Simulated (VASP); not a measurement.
# MoPt in VASP: reference runs

Reference runs on MoPt: the cell as given.

Everything below comes from runs of VASP 6.6.1. Logs are shortened: lines on timing, memory, paths and dates and some standing lists are left out, and cuts for length are marked.

## 1. The undisturbed slab

The cell holds a slab with vacuum, 10 atoms: a = 2.734 Å, b = 4.958 Å, c = 23.953 Å, α = 90.00°, β = 90.00°, γ = 90.00°.

## 2. Single point, PBE (the (1 0 0) slab of MoPt, cut from the database cell, not relaxed)

File INCAR:

```
PREC = Accurate
ENCUT = 520
EDIFF = 1E-7
ISMEAR = -1
SIGMA = 0.05
LREAL = False
LASPH = True
NELM = 80
ALGO = Normal
ISIF = 2
LWAVE = False
LCHARG = False
LDIPOL = True
IDIPOL = 3
DIPOL = 0.5 0.5 0.500
GGA = PE
NBANDS = 71
```

File KPOINTS:

```
regular mesh
0
Gamma
  10 6 1
```

File POSCAR:

```
MoPt
1.0
    2.7337349800      0.0000000000      0.0000000000
    0.0000000000      4.9584025000      0.0000000000
    0.0000000000      0.0000000000     23.9532298600
Mo Pt
5 5
Direct
    0.0000000000      0.8382496300      0.3131101753
    0.0000000000      0.1617503700      0.4065550876
    0.0000000000      0.8382496300      0.5000000000
    0.0000000000      0.1617503700      0.5934449124
    0.0000000000      0.8382496300      0.6868898247
    0.5000000000      0.3372710500      0.3131101753
    0.5000000000      0.6627289500      0.4065550876
    0.5000000000      0.3372710500      0.5000000000
    0.5000000000      0.6627289500      0.5934449124
    0.5000000000      0.3372710500      0.6868898247
```

Potentials or basis: VASP PAW PBE potentials, release 64 (Mo_sv, Pt).

Launch:

```console
$ cat potpaw_PBE.64/Mo_sv/POTCAR potpaw_PBE.64/Pt/POTCAR > POTCAR
$ mpirun -np 1 vasp_std > vasp.out
```

OUTCAR:

```text
PREC = Accurate
   ENCUT = 520
   EDIFF = 1E-7
   ISMEAR = -1
   LREAL = False
   LASPH = True
   NELM = 80
   ISIF = 2
   GGA = PE

 ion  position               nearest neighbor table
   1  0.000  0.838  0.313-   2 2.75   7 2.76   7 2.76   6 2.83   6 2.83   6 2.84   6 2.84
   2  0.000  0.162  0.407-   1 2.75   3 2.75   6 2.76   6 2.76   8 2.76   8 2.76   7 2.83   7 2.83
                             7 2.84   7 2.84
   3  0.000  0.838  0.500-   2 2.75   4 2.75   7 2.76   9 2.76   7 2.76   9 2.76   8 2.83   8 2.83
                             8 2.84   8 2.84
   4  0.000  0.162  0.593-   5 2.75   3 2.75  10 2.76  10 2.76   8 2.76   8 2.76   9 2.83   9 2.83
                             9 2.84   9 2.84
   5  0.000  0.838  0.687-   4 2.75   9 2.76   9 2.76  10 2.83  10 2.83  10 2.84  10 2.84
   6  0.500  0.337  0.313-   7 2.76   2 2.76   2 2.76   1 2.83   1 2.83   1 2.84   1 2.84
   7  0.500  0.663  0.407-   6 2.76   8 2.76   1 2.76   1 2.76   3 2.76   3 2.76   2 2.83   2 2.83
                             2 2.84   2 2.84
   8  0.500  0.337  0.500-   7 2.76   9 2.76   2 2.76   4 2.76   2 2.76   4 2.76   3 2.83   3 2.83
                             3 2.84   3 2.84
   9  0.500  0.663  0.593-  10 2.76   8 2.76   5 2.76   5 2.76   3 2.76   3 2.76   4 2.83   4 2.83
                             4 2.84   4 2.84
  10  0.500  0.337  0.687-   9 2.76   4 2.76   4 2.76   5 2.83   5 2.83   5 2.84   5 2.84

  LATTYP: Found a simple orthorhombic cell.
 ALAT       =     2.7337349800
 B/A-ratio  =     1.8137831707
 C/A-ratio  =     8.7620892425

  Lattice vectors:

 A1 = (   2.7337349800,   0.0000000000,   0.0000000000)
 A2 = (   0.0000000000,   4.9584025000,   0.0000000000)
 A3 = (   0.0000000000,   0.0000000000,  23.9532298600)

Analysis of symmetry for initial positions (statically):
=====================================================================
 Subroutine PRICEL returns:
 Original cell was already a primitive cell.

 Routine SETGRP: Setting up the symmetry group for a
 simple orthorhombic supercell.

 Subroutine GETGRP returns: Found  4 space group operations
 (whereof  4 operations were pure point group operations)
 out of a pool of  8 trial point group operations.

The static configuration has the point symmetry C_2v.

Analysis of symmetry for dynamics (positions and initial velocities):
=====================================================================
 Subroutine PRICEL returns:
 Original cell was already a primitive cell.

 Routine SETGRP: Setting up the symmetry group for a
 simple orthorhombic supercell.

 Subroutine GETGRP returns: Found  4 space group operations
 (whereof  4 operations were pure point group operations)
 out of a pool of  8 trial point group operations.

The dynamic configuration has the point symmetry C_2v.

 Subroutine INISYM returns: Found  4 space group operations
 (whereof  4 operations are pure point group operations),
 and found     1 'primitive' translations

----------------------------------------------------------------------------------------

                                     Primitive cell

  volume of cell :     324.6850

  direct lattice vectors                    reciprocal lattice vectors
     2.733734980  0.000000000  0.000000000     0.365799906  0.000000000  0.000000000
     0.000000000  4.958402500  0.000000000     0.000000000  0.201677859  0.000000000
     0.000000000  0.000000000 23.953229860     0.000000000  0.000000000  0.041748023

  length of vectors
     2.733734980  4.958402500 23.953229860     0.365799906  0.201677859  0.041748023

  position of ions in fractional coordinates (direct lattice)
     0.000000000  0.838249630  0.313110175
     0.000000000  0.161750370  0.406555088
     0.000000000  0.838249630  0.500000000
     0.000000000  0.161750370  0.593444912
     0.000000000  0.838249630  0.686889825
     0.500000000  0.337271050  0.313110175
     0.500000000  0.662728950  0.406555088
     0.500000000  0.337271050  0.500000000
     0.500000000  0.662728950  0.593444912
     0.500000000  0.337271050  0.686889825

  ion indices of the primitive-cell ions
   primitive index   ion index
                 1           1
                 2           2
                 3           3
                 4           4
                 5           5
                 6           6
                 7           7
                 8           8
                 9           9
                10          10

----------------------------------------------------------------------------------------

 KPOINTS: regular mesh

Automatic generation of k-mesh.
 Grid dimensions read from file:
 generate k-points for:   10    6    1

 Generating k-lattice:

  Cartesian coordinates                     Fractional coordinates (reciprocal lattice)
     0.036579991  0.000000000  0.000000000     0.100000000  0.000000000  0.000000000
     0.000000000  0.033612976  0.000000000     0.000000000  0.166666667  0.000000000
     0.000000000  0.000000000  0.041748023     0.000000000  0.000000000  1.000000000

  Length of vectors
     0.036579991  0.033612976  0.041748023

  Shift w.r.t. Gamma in fractional coordinates (k-lattice)
     0.000000000  0.000000000  0.000000000

 Subroutine IBZKPT returns following result:
 ===========================================

 Found     24 irreducible k-points:

 Following reciprocal coordinates:
            Coordinates               Weight
  0.000000  0.000000  0.000000      1.000000
  0.100000  0.000000  0.000000      2.000000
  0.200000  0.000000  0.000000      2.000000
  0.300000  0.000000  0.000000      2.000000
  0.400000  0.000000  0.000000      2.000000
  0.500000  0.000000  0.000000      1.000000
[... 16 lines left out ...]
  0.400000  0.500000  0.000000      2.000000
  0.500000  0.500000  0.000000      1.000000
   k-points           NKPTS =     24   k-points in BZ     NKDIM =     24   number of bands    NBANDS=     71
   number of dos      NEDOS =    301   number of ions     NIONS =     10
   total plane-waves  NPLWV = 144000
   dimension x,y,z NGX =    20 NGY =   40 NGZ =  180
   dimension x,y,z NGXF=    40 NGYF=   80 NGZF=  360
   ions per type =               5   5
   NGX,Y,Z   is equivalent  to a cutoff of  12.16, 13.41, 12.49 a.u.
   NGXF,Y,Z  is equivalent  to a cutoff of  24.33, 26.82, 24.99 a.u.
 SYSTEM =  unknown system
   PREC   = accura    normal or accurate (medium, high low for compatibility)
   ISTART =      0    job   : 0-new  1-cont  2-samecut
   ICHARG =      2    charge: 1-file 2-atom 10-const
   ISPIN  =      1    spin polarized calculation?
   LNONCOLLINEAR =      F non collinear calculations
   LSORBIT =      F    spin-orbit coupling
   LASPH  =      T    aspherical Exc in radial PAW
   ENCUT  =  520.0 eV  38.22 Ry    6.18 a.u.   5.08  9.22 44.54*2*pi/ulx,y,z
   NELM   =     80;   NELMIN=  2; NELMDL= -5     # of ELM steps
   EDIFF  = 0.1E-06   stopping-criterion for ELM
   LREAL  =      F    real-space projection
   EDIFFG = 0.1E-05   stopping-criterion for IOM
   NSW    =      0    number of steps for IOM
   IBRION =     -1    ionic relax: 0-MD 1-quasi-New 2-CG
   NFREE  =      0    steps in history (QN), initial steepest desc. (CG)
   ISIF   =      2    stress and relaxation
   ISYM   =      2    0-nonsym 1-usesym 2-fastsym
   POTIM  = 0.5000    time-step for ionic-motion
   TEBEG  =    0.0;   TEEND  =   0.0 temperature during run
   PSTRESS=    0.0 pullay stress
   NELECT =     120.0000    total number of electrons
   NUPDOWN=      -1.0000    fix difference up-down
   EMIN   =  10.00;   EMAX   =-10.00  energy-range for DOS
   EFERMI =   0.00;   METHOD = LEGACY
   ISMEAR =    -1;   SIGMA  =   0.05  broadening in eV -4-tet -1-fermi 0-gaus
   EFERMI_NEDOS =   21; number of points for ismear=-14 and -15
   IALGO  =     38    algorithm
   IMIX   =      4    mixing-type and parameters
     AMIX     =   0.40;   BMIX     =  1.00
     AMIX_MAG =   1.60;   BMIX_MAG =  1.00
  volume/ion in A,a.u.               =      32.47       219.11
  Fermi-wavevector in a.u.,A,eV,Ry     =   1.174847  2.220138 18.779638  1.380264
  Thomas-Fermi vector in A             =   2.311237
   LORBIT       =      0    0 simple, 1 ext, 2 COOP (PROOUT), +10 PAW based schemes
   GGA     = PE    functional components
[... 5 lines left out ...]
 non-spin polarized calculation
  energy-cutoff  :      520.00
  volume of cell :      324.69
 maximum number of plane-waves:      8802
   NGX = 11   NGY = 19   NGZ = 89

 dipolmoment           0.000000      0.000000      0.000000 electrons x Angstroem

 number of electron     119.9999989 magnetization

 dipolmoment           0.000000      0.000000     -0.000000 electrons x Angstroem

 Free energy of the ion-electron system (eV)
  ---------------------------------------------------
  ext. energy  EPLUGINS =         0.00000000
  ---------------------------------------------------
  free energy    TOTEN  =       -84.54394531 eV

  energy without entropy =      -84.46245472  energy(sigma->0) =      -84.50320002

 E-fermi :   3.1045     XC(G=0):  -7.1563

 val. band max:        3.0797415495   @ k =   0.4000   0.0000   0.0000
 cond. band min:       3.1089083193   @ k =   0.0000   0.0000   0.0000
 fundamental gap:      0.0291667698
 Fermi energy:         3.1044568667

 k-point     1 :       0.0000    0.0000    0.0000
  band No.  band energies     occupation
      1     -58.1570      2.00000
      2     -58.1347      2.00000
      3     -58.0758      2.00000
      4     -57.9783      2.00000
      5     -57.9780      2.00000
      6     -32.4503      2.00000
[... 63 lines left out ...]
     70       5.1401      0.00000
     71       5.2325      0.00000

 k-point     2 :       0.1000    0.0000    0.0000
  band No.  band energies     occupation
      1     -58.1464      2.00000
      2     -58.1243      2.00000
      3     -58.0654      2.00000
      4     -57.9681      2.00000
      5     -57.9678      2.00000
      6     -32.4394      2.00000
[... 63 lines left out ...]
     70       5.0724      0.00000
     71       5.1631      0.00000

 k-point     3 :       0.2000    0.0000    0.0000
  band No.  band energies     occupation
      1     -58.1186      2.00000
      2     -58.0969      2.00000
      3     -58.0383      2.00000
      4     -57.9414      2.00000
      5     -57.9411      2.00000
      6     -32.4107      2.00000
[... 1543 lines left out ...]
     70       5.4365      0.00000
     71       5.4924      0.00000

 k-point    24 :       0.5000    0.5000    0.0000
  band No.  band energies     occupation
      1     -58.0451      2.00000
      2     -58.0245      2.00000
      3     -57.9666      2.00000
      4     -57.8708      2.00000
      5     -57.8705      2.00000
      6     -32.6949      2.00000
[... 63 lines left out ...]
     70       5.6950      0.00000
     71       5.7544      0.00000

------------------------ aborting loop because EDIFF is reached ----------------------------------------

 vacuum level on the upper side and lower side of the slab       (xc-potential included)        -0.105        -0.105

  FORCE on cell =-STRESS in cart. coord.  units (eV):
  Direction    XX          YY          ZZ          XY          YZ          ZX
  --------------------------------------------------------------------------------------
  -------------------------------------------------------------------------------------
  Total       -2.5620121     -7.2602805     -1.4527667      0.0000000      0.0000000      0.0000000
  in kB      -12.6423990    -35.8262798     -7.1687624      0.0000000      0.0000000      0.0000000
  external PRESSURE =     -18.5458137 kB  Pullay stress =       0.0000000 kB

 VOLUME and BASIS-vectors are now :
 -----------------------------------------------------------------------------
  energy-cutoff  :      520.00
  volume of cell :      324.69
      direct lattice vectors                 reciprocal lattice vectors
     2.733734980  0.000000000  0.000000000     0.365799906  0.000000000  0.000000000
     0.000000000  4.958402500  0.000000000     0.000000000  0.201677859  0.000000000
     0.000000000  0.000000000 23.953229860     0.000000000  0.000000000  0.041748023

 POSITION                                       TOTAL-FORCE (eV/Angst)
 -----------------------------------------------------------------------------------
      0.00000      4.15638      7.50000         0.000000      0.498369      0.579448
      0.00000      0.80202      9.73831        -0.000000     -0.058697     -0.981437
      0.00000      4.15638     11.97661        -0.000000     -0.110193      0.000000
      0.00000      0.80202     14.21492         0.000000     -0.058697      0.981437
      0.00000      4.15638     16.45323        -0.000000      0.498369     -0.579448
      1.36687      1.67233      7.50000        -0.000000     -0.615887      0.165744
      1.36687      3.28608      9.73831        -0.000000      0.180870     -0.204010
      1.36687      1.67233     11.97661        -0.000000      0.100885      0.000000
      1.36687      3.28608     14.21492        -0.000000      0.180870      0.204010
      1.36687      1.67233     16.45323        -0.000000     -0.615887     -0.165744
 -----------------------------------------------------------------------------------
    total drift:                               -0.000000      0.000126      0.000000

  FREE ENERGIE OF THE ION-ELECTRON SYSTEM (eV)
  ---------------------------------------------------
  free  energy   TOTEN  =       -84.5439453120 eV

  energy  without entropy=      -84.4624547217  energy(sigma->0) =      -84.50320002

 vacuum level on the upper side and lower side of the slab         8.074         8.074
```

It took 11 min on 1 thread of Intel Xeon 6975P-C (Granite Rapids), shared host; peak memory 0.64 GiB.

What came out:

- Free energy: -84.5439 eV
- Largest force: 0.983 eV/Å
- Band gap on the k mesh: none (metal or under the smearing width)

Forces in eV/Å, atoms in the order of the input:
```
Mo   0.000  0.498  0.579
Mo   0.000 -0.059 -0.981
Mo   0.000 -0.110  0.000
Mo   0.000 -0.059  0.981
Mo   0.000  0.498 -0.579
Pt   0.000 -0.616  0.166
Pt   0.000  0.181 -0.204
Pt   0.000  0.101  0.000
Pt   0.000  0.181  0.204
Pt   0.000 -0.616 -0.166
```

Levels at points of the mesh, in eV from the Fermi level:
```
           k point  band 57  band 58  band 59  band 60  band 61  band 62
(0.00, 0.00, 0.00)    -1.05    -0.82    -0.28     0.00     0.11     0.42
(0.50, 0.00, 0.00)    -0.79    -0.76    -0.39     0.04     0.31     0.52
(0.00, 0.50, 0.00)    -1.69    -1.47    -1.47    -1.40    -1.38    -0.69
(0.50, 0.50, 0.00)     0.49     0.81     0.82     1.11     1.14     1.16
```
